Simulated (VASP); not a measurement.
# The defect V_F in a supercell of BaLiF3 (Pm-3m), part 5 of 10

Wanted: what the defect V_F costs in BaLiF3 (Pm-3m) and how the lattice relaxes round it. The start is a computed cell from the Materials Project.

VASP 6.6.1, plane waves and PAW; the level of theory is named at each step.

So far. Step 2 (The host at zero pressure): The run ended after 2 ionic steps, 0.001 eV below its first step, once forces and stress met EDIFFG = -0.02. Step 4 (The perfect supercell): The perfect cell has a gap of 6.52 eV on this mesh, with its valence-band top at -0.665 eV, and charged states follow.

### Step 5. Relaxing the atoms

This step: PBEsol; plane waves and PAW (F) (VASP 6.6.1).

System of this step: F2. The cell holds 2 atoms: 2 F. Cell: a = 11.000 Å, b = 11.500 Å, c = 14.000 Å, α = 90.0°, β = 90.0°, γ = 90.0°. Vacuum lies along a, b and c.

The reference for F is the F2 molecule, relaxed in a box at the cutoff of the large cell.

INCAR reads:

```
SYSTEM = F
PREC = Normal
ENCUT = 400
EDIFF = 1E-05
NELM = 120
ISMEAR = 0
SIGMA = 0.01
LREAL = Auto
ALGO = Fast
GGA = PS
NBANDS = 13
LORBIT = 11
LWAVE = .FALSE.
LCHARG = .FALSE.
IBRION = 2
NSW = 20
ISIF = 2
EDIFFG = -0.03
POTIM = 0.4
MAXMIX = 40
ISYM = 0
```

POSCAR reads:

```
F
1.0
   11.0000000000      0.0000000000      0.0000000000
    0.0000000000     11.5000000000      0.0000000000
    0.0000000000      0.0000000000     14.0000000000
F
2
Direct
    0.5000000000      0.5000000000      0.4496428600
    0.5000000000      0.5000000000      0.5503571400
```

KPOINTS reads:

```
Automatic mesh
0
Gamma
1 1 1
0 0 0
```

PAW data sets: F (PBE family, release 64).

On the command line:

```
$ export OMP_NUM_THREADS=5
$ mpirun -np 1 vasp_gam
```

The program printed:

```text
[banner, memory and clock lines left out]
running    1 mpi-ranks, on    1 nodes
 distrk:  each k-point on    1 cores,    1 groups
 distr:  one band on    1 cores,    1 groups
 Offloading initialized ...    1 GPUs detected
 POSCAR found type information on POSCAR F
 POSCAR found :  1 types and       2 ions
|                                                                             |
|               ----> ADVICE to this user running VASP <----                  |
|                                                                             |
|     You have a (more or less) 'small supercell' and for smaller cells       |
|     it is recommended to use the reciprocal-space projection scheme!        |
|     The real-space optimization is not efficient for small cells and it     |
|     is also less accurate ...                                               |
|     Therefore, set LREAL=.FALSE. in the INCAR file.                         |
|                                                                             |

 [... a notice as in an earlier step ...]

 LDA part: xc-table for (Slater+PW92), standard interpolation
 POSCAR, INCAR and KPOINTS ok, starting setup
 FFT: planning ... GRIDC
 FFT: planning ... GRID_SOFT
 FFT: planning ... GRID
 WAVECAR not read
 entering main loop
       N       E                     dE             d eps       ncg     rms          rms(c)
DAV:   1     0.180213757937E+03    0.18021E+03   -0.28939E+03    34   0.481E+02
DAV:   2     0.729088593239E+02   -0.10730E+03   -0.10522E+03    39   0.103E+02
DAV:   3    -0.188950089678E+00   -0.73098E+02   -0.72421E+02    52   0.989E+01
DAV:   4    -0.473166936307E+01   -0.45427E+01   -0.45421E+01    34   0.329E+01
DAV:   5    -0.474172864684E+01   -0.10059E-01   -0.10059E-01    44   0.162E+00    0.796E+00
RMM:   6    -0.398475278503E+01    0.75698E+00   -0.26497E-01    26   0.443E+00    0.443E+00
RMM:   7    -0.381730972671E+01    0.16744E+00   -0.35640E-01    26   0.539E+00    0.509E-01
RMM:   8    -0.381352806328E+01    0.37817E-02   -0.19879E-02    26   0.134E+00    0.731E-02
RMM:   9    -0.381405045640E+01   -0.52239E-03   -0.16860E-03    26   0.362E-01    0.438E-02
RMM:  10    -0.381446305720E+01   -0.41260E-03   -0.32556E-04    26   0.157E-01    0.168E-02
RMM:  11    -0.381460636231E+01   -0.14331E-03   -0.58997E-05    25   0.577E-02    0.101E-02
RMM:  12    -0.381492889459E+01   -0.32253E-03   -0.89988E-05    25   0.670E-02    0.166E-02
RMM:  13    -0.381492636736E+01    0.25272E-05   -0.88406E-06    19   0.218E-02
   1 F= -.38149264E+01 E0= -.38149264E+01  d E =-.381493E+01
 curvature:   0.00 expect dE= 0.000E+00 dE for cont linesearch  0.000E+00
 trial: gam= 0.00000 g(F)=  0.244E-03 g(S)=  0.000E+00 ort = 0.000E+00 (trialstep = 0.100E+01)
 search vector abs. value=  0.244E-03
 bond charge predicted
       N       E                     dE             d eps       ncg     rms          rms(c)
DAV:   1    -0.381491470077E+01    0.14194E-04   -0.73695E-02    36   0.238E+00    0.872E-02
RMM:   2    -0.381475195594E+01    0.16274E-03   -0.77877E-04    26   0.252E-01    0.617E-02
RMM:   3    -0.381488979170E+01   -0.13784E-03   -0.36296E-04    26   0.165E-01    0.173E-02
RMM:   4    -0.381500407588E+01   -0.11428E-03   -0.35334E-05    25   0.484E-02    0.148E-02
RMM:   5    -0.381502471404E+01   -0.20638E-04   -0.51434E-06    19   0.183E-02    0.818E-03
RMM:   6    -0.381503300172E+01   -0.82877E-05   -0.10106E-05    19   0.247E-02
   2 F= -.38150330E+01 E0= -.38150330E+01  d E =-.106634E-03
 trial-energy change:   -0.000107  1 .order    0.000118   -0.000244    0.000480
 step:   0.3370(harm=  0.3370)  dis= 0.00073  next Energy=    -3.814968 (dE=-0.411E-04)
 bond charge predicted
       N       E                     dE             d eps       ncg     rms          rms(c)
DAV:   1    -0.381516760815E+01   -0.14289E-03   -0.32397E-02    26   0.158E+00    0.566E-02
RMM:   2    -0.381513350250E+01    0.34106E-04   -0.36565E-04    26   0.177E-01    0.809E-03
RMM:   3    -0.381516004014E+01   -0.26538E-04   -0.22999E-05    21   0.448E-02    0.186E-03
RMM:   4    -0.381517160627E+01   -0.11566E-04   -0.22109E-06    19   0.127E-02    0.475E-04
RMM:   5    -0.381518379676E+01   -0.12190E-04   -0.24828E-07    14   0.528E-03    0.427E-04
RMM:   6    -0.381518875874E+01   -0.49620E-05   -0.85303E-07    17   0.643E-03
   3 F= -.38151888E+01 E0= -.38151888E+01  d E =-.262391E-03
 curvature:  -0.17 expect dE=-0.170E-06 dE for cont linesearch -0.170E-06
 trial: gam=-0.06010 g(F)=  0.101E-05 g(S)=  0.000E+00 ort = 0.157E-04 (trialstep = 0.867E+00)
 search vector abs. value=  0.425E-08
 reached required accuracy - stopping structural energy minimisation
```

Run time: 6.8 s. Hardware: 1 × NVIDIA H100 80GB HBM3, 81559 MiB with 1 MPI rank of AMD EPYC 7R13 (Zen 3), card shared with another run, shared host; peak memory 1.8 GiB.

Parts of OUTCAR (step 5):

```text
   k-points           NKPTS =      1   k-points in BZ     NKDIM =      1   number of bands    NBANDS=     13

   ENCUT  =  400.0 eV  29.40 Ry    5.42 a.u.  17.94 18.75 22.83*2*pi/ulx,y,z

   NELECT =      14.0000    total number of electrons

 E-fermi :  -9.2552

 k-point     1 :       0.0000    0.0000    0.0000
  band No.  band energies     occupation
    ...
      3     -15.4812      2.00000
      4     -12.7874      2.00000
      5     -12.7858      2.00000
      6      -9.3269      2.00000
      7      -9.3253      2.00000
      8      -5.8619      0.00000
      9      -0.2381      0.00000
     10       0.5223      0.00000
     11       0.6194      0.00000
     12       0.9462      0.00000
    ...

  Total       -2.9015693     -2.8341193     -1.8171673     -0.0000000     -0.0000016      0.0000033
  in kB       -2.6249737     -2.5639536     -1.6439437     -0.0000000     -0.0000015      0.0000030
  external PRESSURE =      -2.2776237 kB  Pullay stress =       0.0000000 kB

 POSITION                                       TOTAL-FORCE (eV/Angst)
 -----------------------------------------------------------------------------------
      5.50000      5.75000      6.29573        -0.000003      0.000002      0.003612
      5.50000      5.75000      7.70427         0.000003     -0.000002     -0.003612
 -----------------------------------------------------------------------------------
    total drift:                               -0.000000      0.000001     -0.000013

  FREE ENERGIE OF THE ION-ELECTRON SYSTEM (eV)
  ---------------------------------------------------
  free  energy   TOTEN  =        -3.8151887587 eV

  energy  without entropy=       -3.8151887587  energy(sigma->0) =       -3.81518876

[... 2 parts as in an earlier step ...]

[... 6 further parts left out ...]
```

CONTCAR:

```
F
    1.000000000000000
    11.0000000000000000    0.0000000000000000    0.0000000000000000
     0.0000000000000000   11.5000000000000000    0.0000000000000000
     0.0000000000000000    0.0000000000000000   14.0000000000000000
  F
     2
Direct
     0.4999999138344342    0.5000000430582862    0.4496951079403960
     0.5000000861655658    0.4999999569417139    0.5503048920596040
```

Hardly anything moved in the relaxation; the energy changed by under 0.2 meV an atom.

This step gave:

```
electronic cycles                                     : 25
electrons                                             : 14
free energy (TOTEN)                                   : -3.815 eV
gap between the highest filled and lowest empty level : 3.463 eV
```

The run ended after 3 ionic steps, 0.000 eV below its first step, once the forces on the free atoms met EDIFFG = -0.03.

Energy at zero smearing: -3.81519 eV.

### Step 6. Relaxing the defect, spin collinear, charge 0

This step: PBEsol, spin-polarised, with small moments to start from; plane waves and PAW (Ba_sv, Li, F) (VASP 6.6.1).

System of this step: Ba16Li16F47 (V_F). The cell holds 79 atoms: 16 Ba, 16 Li and 47 F. Its edges and angles: a = 11.254 Å, b = 11.254 Å, c = 11.254 Å, α = 60.0°, β = 60.0°, γ = 60.0°. It derives from BaLiF3 (BaLiF3 (Pm-3m)). Nearest the centre at fractional (0.500, 0.250, 0.750): Li27 at 1.98 Å, Li20 at 2.04 Å, Ba12 at 2.78 Å, F66 at 2.79 Å, F67 at 2.80 Å, Ba4 at 2.80 Å, F65 at 2.80 Å, F56 at 2.81 Å.

Atoms within 3.3 Å of the defect's centre start slightly displaced, with symmetry off, so that a distortion can develop. The atoms relax at the host's fixed cell.

INCAR reads:

```
SYSTEM = Ba16Li16F47
PREC = Normal
ENCUT = 400
EDIFF = 1E-05
NELM = 120
ISMEAR = 0
SIGMA = 0.05
LREAL = Auto
ALGO = Fast
GGA = PS
ISPIN = 2
MAGMOM = 0 0 0 0 0 0 0 0 0 0 0 0.6 0 0 0 0 0 0 0 0.6 0 0 0 0 0 0 0.6 0 0 0 0 0 0 0 0 0 0 0 0 0 0 0 0 0 0 0 0 0 0 0 0 0 0 0 0 0 0 0 0 0 0 0 0 0 0 0.6 0 0 0 0 0 0 0 0 0 0 0 0 0
LORBIT = 11
LWAVE = True
LCHARG = .TRUE.
IBRION = 2
NSW = 50
ISIF = 2
EDIFFG = -0.03
POTIM = 0.4
MAXMIX = 40
ISYM = 0
```

POSCAR reads:

```
Ba16Li16F47
1.0
    0.0000000000      7.9580605452      7.9580605452
    7.9580605452      0.0000000000      7.9580605452
    7.9580605452      7.9580605452      0.0000000000
Ba Li F
16 16 47
Direct
    0.0000000000      0.0000000000      0.0000000000
    0.2500000000      0.2500000000      0.2500000000
    0.0000000000      0.0000000000      0.5000000000
    0.2500550100      0.2512846600      0.7507542000
    0.0000000000      0.5000000000      0.0000000000
    0.2500000000      0.7500000000      0.2500000000
    0.0000000000      0.5000000000      0.5000000000
    0.2500000000      0.7500000000      0.7500000000
    0.5002489600      0.0000360100      0.0029330100
    0.7500000000      0.2500000000      0.2500000000
    0.5000000000      0.0000000000      0.5000000000
    0.7481409700      0.2462595200      0.7518155500
    0.5000000000      0.5000000000      0.0000000000
    0.7500000000      0.7500000000      0.2500000000
    0.5041444500      0.5010501000      0.4940769300
    0.7500000000      0.7500000000      0.7500000000
    0.1250000000      0.1250000000      0.1250000000
    0.3750000000      0.3750000000      0.3750000000
    0.1250000000      0.1250000000      0.6250000000
    0.3726654400      0.3830417000      0.8725881800
    0.1250000000      0.6250000000      0.1250000000
    0.3750000000      0.8750000000      0.3750000000
    0.1250000000      0.6250000000      0.6250000000
    0.3750000000      0.8750000000      0.8750000000
    0.6250000000      0.1250000000      0.1250000000
    0.8750000000      0.3750000000      0.3750000000
    0.6219983700      0.1235317500      0.6276017600
    0.8750000000      0.3750000000      0.8750000000
    0.6250000000      0.6250000000      0.1250000000
    0.8750000000      0.8750000000      0.3750000000
    0.6250000000      0.6250000000      0.6250000000
    0.8750000000      0.8750000000      0.8750000000
    0.0000000000      0.2500000000      0.2500000000
    0.2500000000      0.0000000000      0.0000000000
    0.0000000000      0.0000000000      0.2500000000
    0.2468331200      0.2544919900      0.0006592500
    0.0000000000      0.2500000000      0.0000000000
    0.2500000000      0.0000000000      0.2500000000
    0.0000000000      0.2500000000      0.7500000000
    0.2500000000      0.0000000000      0.5000000000
    0.0000000000      0.0000000000      0.7500000000
    0.2500000000      0.2500000000      0.5000000000
    0.0000000000      0.2500000000      0.5000000000
    0.2500000000      0.0000000000      0.7500000000
    0.0000000000      0.7500000000      0.2500000000
    0.2500000000      0.5000000000      0.0000000000
    0.0000000000      0.5000000000      0.2500000000
    0.2500000000      0.7500000000      0.0000000000
    0.0000000000      0.7500000000      0.0000000000
    0.2500000000      0.5000000000      0.2500000000
    0.0000000000      0.7500000000      0.7500000000
    0.2500000000      0.5000000000      0.5000000000
    0.0000000000      0.5000000000      0.7500000000
    0.2500000000      0.7500000000      0.5000000000
    0.0000000000      0.7500000000      0.5000000000
    0.2524173700      0.5019739000      0.7507633100
    0.5000000000      0.2500000000      0.2500000000
    0.7500000000      0.0000000000      0.0000000000
    0.5000000000      0.0000000000      0.2500000000
    0.7500000000      0.2500000000      0.0000000000
    0.4951370800      0.2476942100      0.0035099100
    0.7500000000      0.0000000000      0.2500000000
    0.7500000000      0.0000000000      0.5000000000
    0.4974541800      0.9969399100      0.7528723500
    0.7506353600      0.2533867300      0.5028233500
    0.5023371200      0.2490612600      0.5011184500
    0.7457792400      0.9986645500      0.7536470300
    0.5000000000      0.7500000000      0.2500000000
    0.7500000000      0.5000000000      0.0000000000
    0.5000000000      0.5000000000      0.2500000000
    0.7500000000      0.7500000000      0.0000000000
    0.5000000000      0.7500000000      0.0000000000
    0.7500000000      0.5000000000      0.2500000000
    0.5000000000      0.7500000000      0.7500000000
    0.7500000000      0.5000000000      0.5000000000
    0.4990379800      0.5003877400      0.7547408200
    0.7500000000      0.7500000000      0.5000000000
    0.5000000000      0.7500000000      0.5000000000
    0.7500000000      0.5000000000      0.7500000000
```

KPOINTS is that of step 5.

Potentials, in the order of the species: Ba_sv, Li and F (PBE family, release 64).

The program printed:

```text
[banner, memory and clock lines left out]
running    1 mpi-ranks, on    1 nodes
 distrk:  each k-point on    1 cores,    1 groups
 distr:  one band on    1 cores,    1 groups
 Offloading initialized ...    1 GPUs detected
 POSCAR found type information on POSCAR BaLiF
 POSCAR found :  3 types and      79 ions
 [... a notice as in an earlier step ...]

 LDA part: xc-table for (Slater+PW92), standard interpolation
 POSCAR, INCAR and KPOINTS ok, starting setup
 FFT: planning ... GRIDC
 FFT: planning ... GRID_SOFT
 FFT: planning ... GRID
 WAVECAR not read
 entering main loop
       N       E                     dE             d eps       ncg     rms          rms(c)
DAV:   1     0.573241011690E+04    0.57324E+04   -0.26121E+05  1224   0.137E+03
DAV:   2     0.138444536841E+03   -0.55940E+04   -0.53405E+04  1784   0.385E+02
DAV:   3    -0.438968835296E+03   -0.57741E+03   -0.57310E+03  1328   0.129E+02
DAV:   4    -0.457594751390E+03   -0.18626E+02   -0.18574E+02  1632   0.218E+01
DAV:   5    -0.458008615483E+03   -0.41386E+00   -0.41372E+00  1760   0.322E+00    0.321E+01
RMM:   6    -0.431762832680E+03    0.26246E+02   -0.10696E+02  1216   0.161E+01    0.153E+01
RMM:   7    -0.431477890258E+03    0.28494E+00   -0.14150E+01  1323   0.434E+00    0.101E+01
RMM:   8    -0.431119466355E+03    0.35842E+00   -0.35070E+00  1313   0.355E+00    0.160E+00
RMM:   9    -0.431197508272E+03   -0.78042E-01   -0.10396E+00  1477   0.119E+00    0.909E-01
RMM:  10    -0.431214535249E+03   -0.17027E-01   -0.15861E-01  1636   0.436E-01    0.676E-01
RMM:  11    -0.431222499264E+03   -0.79640E-02   -0.44330E-02  1448   0.299E-01    0.349E-01
RMM:  12    -0.431224808472E+03   -0.23092E-02   -0.13854E-02  1562   0.165E-01    0.170E-01
RMM:  13    -0.431224844154E+03   -0.35682E-04   -0.72413E-03  1556   0.955E-02    0.405E-02
RMM:  14    -0.431225122230E+03   -0.27808E-03   -0.26050E-03  1734   0.484E-02    0.300E-02
RMM:  15    -0.431225209907E+03   -0.87677E-04   -0.82202E-04  1579   0.291E-02    0.159E-02
RMM:  16    -0.431225244143E+03   -0.34236E-04   -0.34060E-04  1361   0.183E-02    0.124E-02
RMM:  17    -0.431225258045E+03   -0.13902E-04   -0.13056E-04  1180   0.113E-02    0.677E-03
RMM:  18    -0.431225263311E+03   -0.52659E-05   -0.53618E-05   985   0.653E-03
   1 F= -.43122526E+03 E0= -.43122526E+03  d E =-.431225E+03  mag=     1.0000
 curvature:   0.00 expect dE= 0.000E+00 dE for cont linesearch  0.000E+00
 trial: gam= 0.00000 g(F)=  0.421E-01 g(S)=  0.000E+00 ort = 0.000E+00 (trialstep = 0.100E+01)
 search vector abs. value=  0.421E-01
 bond charge predicted
       N       E                     dE             d eps       ncg     rms          rms(c)
DAV:   1    -0.431247659743E+03   -0.22402E-01   -0.62924E+00  1408   0.548E+00    0.376E-01
RMM:   2    -0.431260705545E+03   -0.13046E-01   -0.14879E-01  1218   0.770E-01    0.152E-01
RMM:   3    -0.431260731462E+03   -0.25917E-04   -0.10281E-02  1225   0.196E-01    0.111E-01
RMM:   4    -0.431260535705E+03    0.19576E-03   -0.26487E-03  1360   0.751E-02    0.742E-02
RMM:   5    -0.431260496553E+03    0.39152E-04   -0.77700E-04  1634   0.360E-02    0.396E-02
RMM:   6    -0.431260479617E+03    0.16935E-04   -0.21021E-04  1544   0.173E-02    0.258E-02
RMM:   7    -0.431260475047E+03    0.45702E-05   -0.74016E-05  1138   0.107E-02
   2 F= -.43126048E+03 E0= -.43126048E+03  d E =-.352117E-01  mag=     0.9998
[...]
3 F= -.43128883E+03 E0= -.43128883E+03  d E =-.635691E-01  mag=     1.0000
[...]
4 F= -.43128979E+03 E0= -.43128979E+03  d E =-.645296E-01  mag=     1.0000
[...]
5 F= -.43129999E+03 E0= -.43129999E+03  d E =-.101970E-01  mag=     1.0000
[...]
6 F= -.43130686E+03 E0= -.43130686E+03  d E =-.170716E-01  mag=     1.0000
[...]
7 F= -.43130966E+03 E0= -.43130966E+03  d E =-.279186E-02  mag=     1.0000
[...]
8 F= -.43131062E+03 E0= -.43131062E+03  d E =-.375524E-02  mag=     1.0000
 curvature:  -2.43 expect dE=-0.140E-02 dE for cont linesearch -0.168E-06
 trial: gam= 0.30486 g(F)=  0.574E-03 g(S)=  0.000E+00 ort =-0.129E-04 (trialstep = 0.231E+01)
 search vector abs. value=  0.791E-03
 bond charge predicted
       N       E                     dE             d eps       ncg     rms          rms(c)
DAV:   1    -0.431310295057E+03    0.32171E-03   -0.66372E-01  1296   0.181E+00    0.118E-01
RMM:   2    -0.431311654223E+03   -0.13592E-02   -0.14595E-02  1218   0.252E-01    0.482E-02
RMM:   3    -0.431311665006E+03   -0.10783E-04   -0.98724E-04  1225   0.629E-02    0.597E-02
RMM:   4    -0.431311643937E+03    0.21069E-04   -0.27358E-04  1474   0.226E-02    0.484E-02
RMM:   5    -0.431311625234E+03    0.18703E-04   -0.84387E-05  1195   0.120E-02    0.352E-02
RMM:   6    -0.431311618885E+03    0.63491E-05   -0.20074E-05   741   0.603E-03
   9 F= -.43131162E+03 E0= -.43131162E+03  d E =-.999075E-03  mag=     1.0000
 trial-energy change:   -0.000999  1 .order   -0.000990   -0.001317   -0.000663
 step:   4.6509(harm=  4.6509)  dis= 0.00444  next Energy=  -431.311946 (dE=-0.133E-02)
 reached required accuracy - stopping structural energy minimisation
 writing wavefunctions
```

It took 3.8 min on 1 × NVIDIA H100 80GB HBM3, 81559 MiB with 1 MPI rank; peak memory 2 GiB.

(Part 5 of 10 ends here.)

[Lines on the potential files, build, host, timing and source positions are cut from VASP's logs without a mark.]

[Logs are printed without paths, hosts, clocks, repeated set-up lines and the standing remarks that a program may print on its own settings, such as how far it seeks lower states.]

[Hosts, paths, dates, database ids (printed as entryN), source tags and the programs' standing remarks are cut or masked in the printed files.]

[In band tables of VASP the shares of atoms and orbitals are scaled to a sum of 1 inside the atoms' spheres.]

[Runs that stopped without an error message from VASP are left out.]
